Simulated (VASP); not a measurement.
# TaW in VASP: settings compared

One slab, TaW, is run at these levels: LDA, PBE, PBEsol, RPBE, revPBE; tasks: relaxation of the atoms.

All numbers are computed with VASP 6.6.1; they aren't measurements. Logs are shortened: lines on timing, memory, paths and dates and some standing lists are left out, and cuts for length are marked.

### Step 1. The structure

The cell holds a slab with vacuum, 6 atoms: a = 2.816 Å, b = 2.816 Å, c = 26.303 Å, α = 90.00°, β = 90.00°, γ = 110.04°.

### Step 2. Relaxation of the atoms, LDA

The input, INCAR:

```
SYSTEM = TaW
PREC     = Accurate       ! precision mode
ENCUT    = 520            ! plane-wave cutoff, eV
EDIFF    = 1E-6           ! SCF threshold, eV
ISMEAR   = -1             ! smearing method
SIGMA    = 0.05           ! smearing width, eV
LREAL    = .False.        ! projectors in reciprocal space
LASPH    = .True.         ! aspherical terms in the spheres
NELM     = 80             ! most SCF steps
ALGO     = Normal         ! electronic algorithm
ISIF     = 2              ! what is computed and relaxed
LWAVE    = .False.        ! write WAVECAR
LCHARG   = .False.        ! write CHGCAR
LDIPOL   = .True.       
IDIPOL   = 3            
DIPOL    = 0.5 0.5 0.500
GGA      = CA             ! functional
IBRION   = 2              ! ionic algorithm
NSW      = 40             ! ionic steps
EDIFFG   = -0.01          ! ionic threshold
```

The input, KPOINTS:

```
regular mesh
0
Gamma
  7 7 1
  0 0 0
```

The input, POSCAR:

```
TaW
1.0
    2.8156310853      0.0000000000      0.0000000000
   -0.9649541523      2.6451166123      0.0000000000
    0.0000000000      0.0000000000     26.3034960250
W Ta
3 3
Selective dynamics
Direct
    0.5000000000      0.5000000000      0.2851332003  F F F
    0.5000000000      0.5000000000      0.4570266401  F F F
    0.5000000000      0.5000000000      0.6289200798  T T T
    0.0000000000      0.0000000000      0.3710799202  F F F
    0.0000000000      0.0000000000      0.5429733599  T T T
    0.0000000000      0.0000000000      0.7148667997  T T T
```

Potentials or basis: VASP PAW LDA potentials, release 64 (W_sv, Ta_pv).

Started as:

```bash
$ cat potpaw_LDA.64/W_sv/POTCAR potpaw_LDA.64/Ta_pv/POTCAR > POTCAR
$ mpirun -np 1 vasp_std > vasp.out
```

OUTCAR:

```text
SYSTEM = TaW
   PREC = Accurate
   ENCUT = 520
   EDIFF = 1E-6
   ISMEAR = -1
   LREAL = .False.
   LASPH = .True.
   NELM = 80
   ISIF = 2
   GGA = CA
   IBRION = 2
   NSW = 40
   EDIFFG = -0.01

 ion  position               nearest neighbor table
   1  0.500  0.500  0.285-   4 2.78   4 2.78   4 3.23   4 3.23
   2  0.500  0.500  0.457-   5 2.78   5 2.78   4 2.78   4 2.78   5 3.23   5 3.23   4 3.23   4 3.23

   3  0.500  0.500  0.629-   5 2.78   5 2.78   6 2.78   6 2.78   5 3.23   5 3.23   6 3.23   6 3.23

   4  0.000  0.000  0.371-   2 2.78   2 2.78   1 2.78   1 2.78   2 3.23   2 3.23   1 3.23   1 3.23

   5  0.000  0.000  0.543-   2 2.78   2 2.78   3 2.78   3 2.78   2 3.23   2 3.23   3 3.23   3 3.23

   6  0.000  0.000  0.715-   3 2.78   3 2.78   3 3.23   3 3.23

  LATTYP: Found a base centered orthorhombic cell.
 ALAT       =     3.2282575800
 B/A-ratio  =     1.4292697797
 C/A-ratio  =     8.1478925931

  Lattice vectors:

 A1 = (   2.8156310853,   0.0000000000,   0.0000000000)
 A2 = (  -0.9649541523,   2.6451166123,   0.0000000000)
 A3 = (   0.0000000000,   0.0000000000,  26.3034960250)

Analysis of symmetry for initial positions (statically):
=====================================================================
 Subroutine PRICEL returns:
 Original cell was already a primitive cell.

 Routine SETGRP: Setting up the symmetry group for a
 base centered orthorhombic supercell.

 Subroutine GETGRP returns: Found  4 space group operations
 (whereof  4 operations were pure point group operations)
 out of a pool of  8 trial point group operations.

The static configuration has the point symmetry C_2v.

Analysis of symmetry for dynamics (positions and initial velocities):
=====================================================================
 Subroutine PRICEL returns:
 Original cell was already a primitive cell.

 Routine SETGRP: Setting up the symmetry group for a
 base centered orthorhombic supercell.

 Subroutine GETGRP returns: Found  4 space group operations
 (whereof  4 operations were pure point group operations)
 out of a pool of  8 trial point group operations.

The dynamic configuration has the point symmetry C_2v.

Analysis of constrained symmetry for selective dynamics:
=====================================================================
 Subroutine PRICEL returns:
 Original cell was already a primitive cell.

 Routine SETGRP: Setting up the symmetry group for a
 base centered orthorhombic supercell.

 Subroutine GETGRP returns: Found  4 space group operations
 (whereof  4 operations were pure point group operations)
 out of a pool of  8 trial point group operations.

The constrained configuration has the point symmetry C_2v.

 Subroutine INISYM returns: Found  4 space group operations
 (whereof  4 operations are pure point group operations),
 and found     1 'primitive' translations

----------------------------------------------------------------------------------------

                                     Primitive cell

  volume of cell :     195.8998

  direct lattice vectors                    reciprocal lattice vectors
     2.815631085  0.000000000  0.000000000     0.355160165  0.129564524  0.000000000
    -0.964954152  2.645116612  0.000000000     0.000000000  0.378055166  0.000000000
     0.000000000  0.000000000 26.303496025     0.000000000  0.000000000  0.038017760

  length of vectors
     2.815631085  2.815631085 26.303496025     0.378055166  0.378055166  0.038017760

  position of ions in fractional coordinates (direct lattice)
     0.500000000  0.500000000  0.285133200
     0.500000000  0.500000000  0.457026640
     0.500000000  0.500000000  0.628920080
     0.000000000  0.000000000  0.371079920
     0.000000000  0.000000000  0.542973360
     0.000000000  0.000000000  0.714866800

  ion indices of the primitive-cell ions
[... 31 lines left out ...]

 Found     16 irreducible k-points:

 Following reciprocal coordinates:
            Coordinates               Weight
  0.000000  0.000000  0.000000      1.000000
  0.142857 -0.000000  0.000000      4.000000
  0.285714 -0.000000  0.000000      4.000000
  0.428571 -0.000000  0.000000      4.000000
  0.142857  0.142857  0.000000      2.000000
  0.285714  0.142857  0.000000      4.000000
[... 8 lines left out ...]
  0.428571  0.428571  0.000000      2.000000
 -0.428571  0.428571  0.000000      2.000000
   k-points           NKPTS =     16   k-points in BZ     NKDIM =     16   number of bands    NBANDS=     45
   number of dos      NEDOS =    301   number of ions     NIONS =      6
   total plane-waves  NPLWV = 112896
   dimension x,y,z NGX =    24 NGY =   24 NGZ =  196
   dimension x,y,z NGXF=    48 NGYF=   48 NGZF=  392
   ions per type =               3   3
   NGX,Y,Z   is equivalent  to a cutoff of  14.17, 14.17, 12.39 a.u.
   NGXF,Y,Z  is equivalent  to a cutoff of  28.34, 28.34, 24.78 a.u.
 SYSTEM =  TaW
   PREC   = accura    normal or accurate (medium, high low for compatibility)
   ISTART =      0    job   : 0-new  1-cont  2-samecut
   ICHARG =      2    charge: 1-file 2-atom 10-const
   ISPIN  =      1    spin polarized calculation?
   LNONCOLLINEAR =      F non collinear calculations
   LSORBIT =      F    spin-orbit coupling
   LASPH  =      T    aspherical Exc in radial PAW
   ENCUT  =  520.0 eV  38.22 Ry    6.18 a.u.   5.24  5.24 48.91*2*pi/ulx,y,z
   NELM   =     80;   NELMIN=  2; NELMDL= -5     # of ELM steps
   EDIFF  = 0.1E-05   stopping-criterion for ELM
   LREAL  =      F    real-space projection
   EDIFFG = -.1E-01   stopping-criterion for IOM
   NSW    =     40    number of steps for IOM
   IBRION =      2    ionic relax: 0-MD 1-quasi-New 2-CG
   NFREE  =      1    steps in history (QN), initial steepest desc. (CG)
   ISIF   =      2    stress and relaxation
   ISYM   =      2    0-nonsym 1-usesym 2-fastsym
   POTIM  = 0.5000    time-step for ionic-motion
   TEBEG  =    0.0;   TEEND  =   0.0 temperature during run
   PSTRESS=    0.0 pullay stress
   NELECT =      75.0000    total number of electrons
   NUPDOWN=      -1.0000    fix difference up-down
   EMIN   =  10.00;   EMAX   =-10.00  energy-range for DOS
   EFERMI =   0.00;   METHOD = LEGACY
   ISMEAR =    -1;   SIGMA  =   0.05  broadening in eV -4-tet -1-fermi 0-gaus
   EFERMI_NEDOS =   21; number of points for ismear=-14 and -15
   IALGO  =     38    algorithm
   IMIX   =      4    mixing-type and parameters
     AMIX     =   0.40;   BMIX     =  1.00
     AMIX_MAG =   1.60;   BMIX_MAG =  1.00
  volume/ion in A,a.u.               =      32.65       220.33
  Fermi-wavevector in a.u.,A,eV,Ry     =   1.188732  2.246377 19.226167  1.413083
  Thomas-Fermi vector in A             =   2.324855
   LORBIT       =      0    0 simple, 1 ext, 2 COOP (PROOUT), +10 PAW based schemes
   GGA     = CA    functional components
   LHFCALC =     F    Hartree Fock is set to
   AEXX    =    0.0000 exact exchange contribution
   IVDW    =     0    specifies the selected vdW correction
   LEPSILON=     F    determine dielectric tensor
   LRPA    =     F    only Hartree local field effects (RPA)
 conjugate gradient relaxation of ions
 non-spin polarized calculation
  energy-cutoff  :      520.00
  volume of cell :      195.90
 maximum number of plane-waves:      5302
 NGX is ok and might be reduce to    24
   NGX = 11   NGY = 11   NGZ = 97

--------------------------------------- Ionic step        1  -------------------------------------------

 number of electron      75.0000005 magnetization

 Free energy of the ion-electron system (eV)
  ---------------------------------------------------
  ext. energy  EPLUGINS =         0.00000000
  ---------------------------------------------------
  free energy    TOTEN  =       -78.14689543 eV

  energy without entropy =      -78.11365990  energy(sigma->0) =      -78.13027766

------------------------ aborting loop because EDIFF is reached ----------------------------------------

 vacuum level on the upper side and lower side of the slab       (xc-potential included)        -0.225        -0.074

  FORCE on cell =-STRESS in cart. coord.  units (eV):
  Direction    XX          YY          ZZ          XY          YZ          ZX
  --------------------------------------------------------------------------------------
  -------------------------------------------------------------------------------------
  Total      -11.1078533    -11.3952125     -6.5602714     -0.3938523      0.0000000      0.0000000
  in kB      -90.8461793    -93.1963628    -53.6535352     -3.2211423      0.0000000      0.0000000
  external PRESSURE =     -79.2320258 kB  Pullay stress =       0.0000000 kB
[... 101 lines left out ...]
  FREE ENERGIE OF THE ION-ELECTRON SYSTEM (eV)
  ---------------------------------------------------
  free  energy   TOTEN  =       -78.1786579634 eV

  energy  without entropy=      -78.1453484759  energy(sigma->0) =      -78.16200322

 dipolmoment           0.000000      0.000000      0.007777 electrons x Angstroem

[... ionic steps 4 to 8 ...]

--------------------------------------- Ionic step        9  -------------------------------------------

 number of electron      75.0000002 magnetization

------------------------ aborting loop because EDIFF is reached ----------------------------------------
[... 75 lines left out ...]
--------------------------------------- Ionic step       11  -------------------------------------------

 number of electron      75.0000001 magnetization

 dipolmoment           0.000000      0.000000     -0.010123 electrons x Angstroem

 Free energy of the ion-electron system (eV)
  ---------------------------------------------------
  ext. energy  EPLUGINS =         0.00000000
  ---------------------------------------------------
  free energy    TOTEN  =       -78.21523496 eV

  energy without entropy =      -78.18216721  energy(sigma->0) =      -78.19870109

 E-fermi :   1.7753     XC(G=0):  -7.6558

 val. band max:        1.7341837552   @ k =   0.0000   0.0000   0.0000
 cond. band min:       1.8063966937   @ k =   0.4286   0.4286   0.0000
 fundamental gap:      0.0722129385
 Fermi energy:         1.7752975547

 k-point     1 :       0.0000    0.0000    0.0000
  band No.  band energies     occupation
      1     -71.5179      2.00000
      2     -71.3025      2.00000
      3     -71.2056      2.00000
      4     -36.0901      2.00000
      5     -35.8891      2.00000
      6     -35.7689      2.00000
[... 757 lines left out ...]
     44       5.2833      0.00000
     45       6.3803      0.00000

------------------------ aborting loop because EDIFF is reached ----------------------------------------

 vacuum level on the upper side and lower side of the slab       (xc-potential included)        -0.184         0.048

  FORCE on cell =-STRESS in cart. coord.  units (eV):
  Direction    XX          YY          ZZ          XY          YZ          ZX
  --------------------------------------------------------------------------------------
  -------------------------------------------------------------------------------------
  Total       -8.9326689     -9.3229564     -2.7736855     -0.5349248      0.0000000      0.0000000
  in kB      -73.0563166    -76.2483037    -22.6847371     -4.3749116      0.0000000      0.0000000
  external PRESSURE =     -57.3297858 kB  Pullay stress =       0.0000000 kB
[... 21 lines left out ...]
  FREE ENERGIE OF THE ION-ELECTRON SYSTEM (eV)
  ---------------------------------------------------
  free  energy   TOTEN  =       -78.2152349603 eV

  energy  without entropy=      -78.1821672127  energy(sigma->0) =      -78.19870109

 reached required accuracy - stopping structural energy minimisation

 vacuum level on the upper side and lower side of the slab         6.670         6.905
```

Wall time 17 min (1 thread of Intel Xeon Platinum 8559C (Emerald Rapids), shared host); peak memory 0.33 GiB.

Results:

```
Free energy               : -78.2152 eV
Energy gained by relaxing : 11.4 meV/atom
Ionic steps               : 11
Band gap on the k mesh    : none (metal or under the smearing width)
```

Step by step:
| step | energy change (eV) | largest force (eV/Å) | pressure (GPa) |
| --- | --- | --- | --- |
| 1 | 0.0000 | 0.8932 | -7.92 |
| 2 | -0.0294 | 0.8897 | -7.51 |
| 3 | -0.0318 | 0.8897 | -7.32 |
| 4 | -0.0400 | 0.8869 | -7.12 |
| 5 | -0.0470 | 0.8799 | -6.65 |
| 6 | -0.0542 | 0.8813 | -6.48 |
| 7 | -0.0667 | 0.8849 | -5.95 |
| 8 | -0.0676 | 0.8858 | -5.73 |
| 9 | -0.0676 | 0.8904 | -5.68 |
| 10 | -0.0683 | 0.8878 | -5.71 |
| 11 | -0.0683 | 0.8883 | -5.73 |

Final structure:
```
CELL_PARAMETERS angstrom
2.81563 0.00000 0.00000
-0.96495 2.64512 0.00000
0.00000 0.00000 26.30350
ATOMIC_POSITIONS crystal
W 0.50000 0.50000 0.28513
W 0.50000 0.50000 0.45703
W 0.50000 0.50000 0.62520
Ta 0.00000 0.00000 0.37108
Ta 0.00000 0.00000 0.54053
Ta 0.00000 0.00000 0.70692
```

(Continued in part 2 of 3.)
